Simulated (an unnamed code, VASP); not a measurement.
# Cross-check of InAs between VASP and the unnamed code, part 3 of 3

One calculation is typed for both programs; each brings its own data sets. How far apart do they land? The structure shown is the end of the unnamed-code relaxation below.

VASP 6.6.1 and the unnamed code.

So far: Set-up; the unnamed code: relaxation, LDA; VASP: single point, LDA.

### 3. VASP: single point, LDA (continued)

Level of this step: LDA; plane waves and PAW (As, In_d) (VASP).

Numbers of over 12 decimals in the logs are rounded to 6 here.

OUTCAR, selected parts (step 3):

```text
ion  position               nearest neighbor table
   1  0.750  0.750  0.750-   2 2.52   2 2.52   2 2.52   2 2.52
   2  0.000  0.000  0.000-   1 2.52   1 2.52   1 2.52   1 2.52

  LATTYP: Found a trigonal (rhomboedric) cell.
 ALAT       =     4.1132988311
 COS(alpha) =     0.4998111828

 Subroutine GETGRP returns: Found  6 space group operations
 (whereof  6 operations were pure point group operations)

The static configuration has the point symmetry C_3v.

   k-points           NKPTS =   1728   k-points in BZ     NKDIM =   1728   number of bands    NBANDS=     15

   dimension x,y,z NGX =    30 NGY =   30 NGZ =   30
   dimension x,y,z NGXF=    60 NGYF=   60 NGZF=   60

   ENCUT  =  500.0 eV  36.75 Ry    6.06 a.u.   7.50  7.50  7.50*2*pi/ulx,y,z

   NELECT =      18.0000    total number of electrons

 k-points in reciprocal lattice and weights: Points of the shifted mesh
   0.04166667  0.04166667  0.04166667       0.001
   0.04166667  0.04166667  0.12500000       0.001
   0.04166667  0.04166667  0.20833333       0.001
   0.04166667  0.04166667  0.29166667       0.001
   0.04166667  0.04166667  0.37500000       0.001
   0.04166667  0.04166667  0.45833333       0.001
   0.04166667  0.04166667  0.54166667       0.001
   0.04166667  0.04166667  0.62500000       0.001
   0.04166667  0.04166667  0.70833333       0.001
[...]
0.95833333  0.95833333  0.87500000       0.001
   0.95833333  0.95833333  0.95833333       0.001

 average (electrostatic) potential at core
       1 -51.9850       2 -95.0511

 E-fermi :   5.9342

 k-point     1 :       0.0417    0.0417    0.0417
  band No.  band energies     occupation
    ...
      5      -8.8629      2.00000
      6      -7.0938      2.00000
      7       5.0834      2.00000
      8       5.5899      2.00000
      9       5.5899      2.00000
     10       6.2784      0.00000
     11       9.4893      0.00000
     12       9.5200      0.00000
     13       9.5200      0.00000
     14      13.4603      0.00000
    ...

 k-point     2 :       0.0417    0.0417    0.1250
  band No.  band energies     occupation
    ...
      5      -8.8619      2.00000
      6      -6.9734      2.00000
      7       4.0896      2.00000
      8       5.2624      2.00000
      9       5.5325      2.00000
     10       6.9402      0.00000
     11       9.4735      0.00000
     12       9.6187      0.00000
     13       9.9504      0.00000
     14      14.0304      0.00000
    ...

 k-point     3 :       0.0417    0.0417    0.2083
  band No.  band energies     occupation
    ...
      5      -8.8608      2.00000
      6      -6.6872      2.00000
      7       2.7316      2.00000
      8       4.9067      2.00000
      9       5.2887      2.00000
     10       7.2340      0.00000
     11       9.8987      0.00000
     12       9.9360      0.00000
     13      10.4743      0.00000
     14      13.9642      0.00000
    ...

  Total        2.5628171      2.5628171      2.5628171      0.0006084      0.0006084      0.0006084
  in kB       83.4160135     83.4160135     83.4160135      0.0198025      0.0198025      0.0198025
  external PRESSURE =      83.4160135 kB  Pullay stress =       0.0000000 kB

  energy-cutoff  :      500.00
  volume of cell :       49.22
      direct lattice vectors                 reciprocal lattice vectors
    -0.000549157  2.908541471  2.908541471    -0.171858789  0.171891244  0.171891244
     2.908541471 -0.000549157  2.908541471     0.171891244 -0.171858789  0.171891244
     2.908541471  2.908541471 -0.000549157     0.171891244  0.171891244 -0.171858789

 POSITION                                       TOTAL-FORCE (eV/Angst)
 -----------------------------------------------------------------------------------
      4.36224      4.36224      4.36224         0.000198      0.000198      0.000198
      0.00016      0.00016      0.00016        -0.000198     -0.000198     -0.000198
 -----------------------------------------------------------------------------------
    total drift:                               -0.000007     -0.000007     -0.000007

  FREE ENERGIE OF THE ION-ELECTRON SYSTEM (eV)
  ---------------------------------------------------
  free  energy   TOTEN  =        -8.8905296507 eV

  energy  without entropy=       -8.8905296507  energy(sigma->0) =       -8.89052965

 total charge
# of ion       s       p       d       tot
------------------------------------------
    1        1.220   1.652   0.030   2.902
    2        0.870   0.867   9.904  11.641
--------------------------------------------------
tot          2.090   2.519   9.934  14.543

[... 3 further parts left out ...]
```

The run ends at a pressure of 8.34 GPa, with forces up to 3.4e-4 eV/Å.

### 4. Comparison

Known differences besides the potentials themselves: the data sets hold 28 valence electrons in the unnamed code (on its PAW soft_1 files) and 18 in VASP; the cutoff is 420 eV in the unnamed code and 500 eV in VASP; VASP's log shows a relativistic correction to its local exchange, the unnamed code's none; the unnamed code's pressure holds a Pulay correction, VASP's none. Total energies have different zeros and are not compared.

The two programs side by side:

```
              quantity  unnamed  VASP  difference
        pressure (GPa)    8.12   8.34       -0.22
gap on the k mesh (eV)   0.660  0.689      -0.029
```

A gap on the mesh is an upper bound, since the band edges may lie between its points.

### 5. Summary of results

```yaml
difference_in_gap_on_the_k_mesh_single_point_lda: -0.029 eV
```

The difference in gap on the k mesh is -0.029 eV (single point, LDA), within the 0.08 eV picked in this series as the mark of a large difference. The data sets hold unlike numbers of valence electrons (28 in the unnamed code and 18 in VASP), so part of the differences may come from the potentials. How closely two codes agree says nothing of how well the functional describes the real material.

Run times and hardware (LDA, InAs, 2 atoms, k-mesh 12×12×12), on shared hosts:

| program | run | cutoff | hardware | wall time |
| --- | --- | --- | --- | --- |
| VASP | SCF | 500 eV | 2 MPI ranks of Intel Xeon 6975P-C (Granite Rapids) | not given |
| unnamed code | cell relaxation | 420 eV | 4 threads of AMD EPYC 7B13 (Zen 3) | 6.6 s |

[Lines on the potential files, build, host, timing and source positions are cut from VASP's logs without a mark.]

[Logs are printed without paths, hosts, clocks, repeated set-up lines and the standing remarks that a program may print on its own settings, such as how far it seeks lower states.]

[Hosts, paths, dates, database ids (printed as entryN), source tags and the programs' standing remarks are cut or masked in the printed files.]

[VASP runs that did not converge can be left out without a line of their own.]
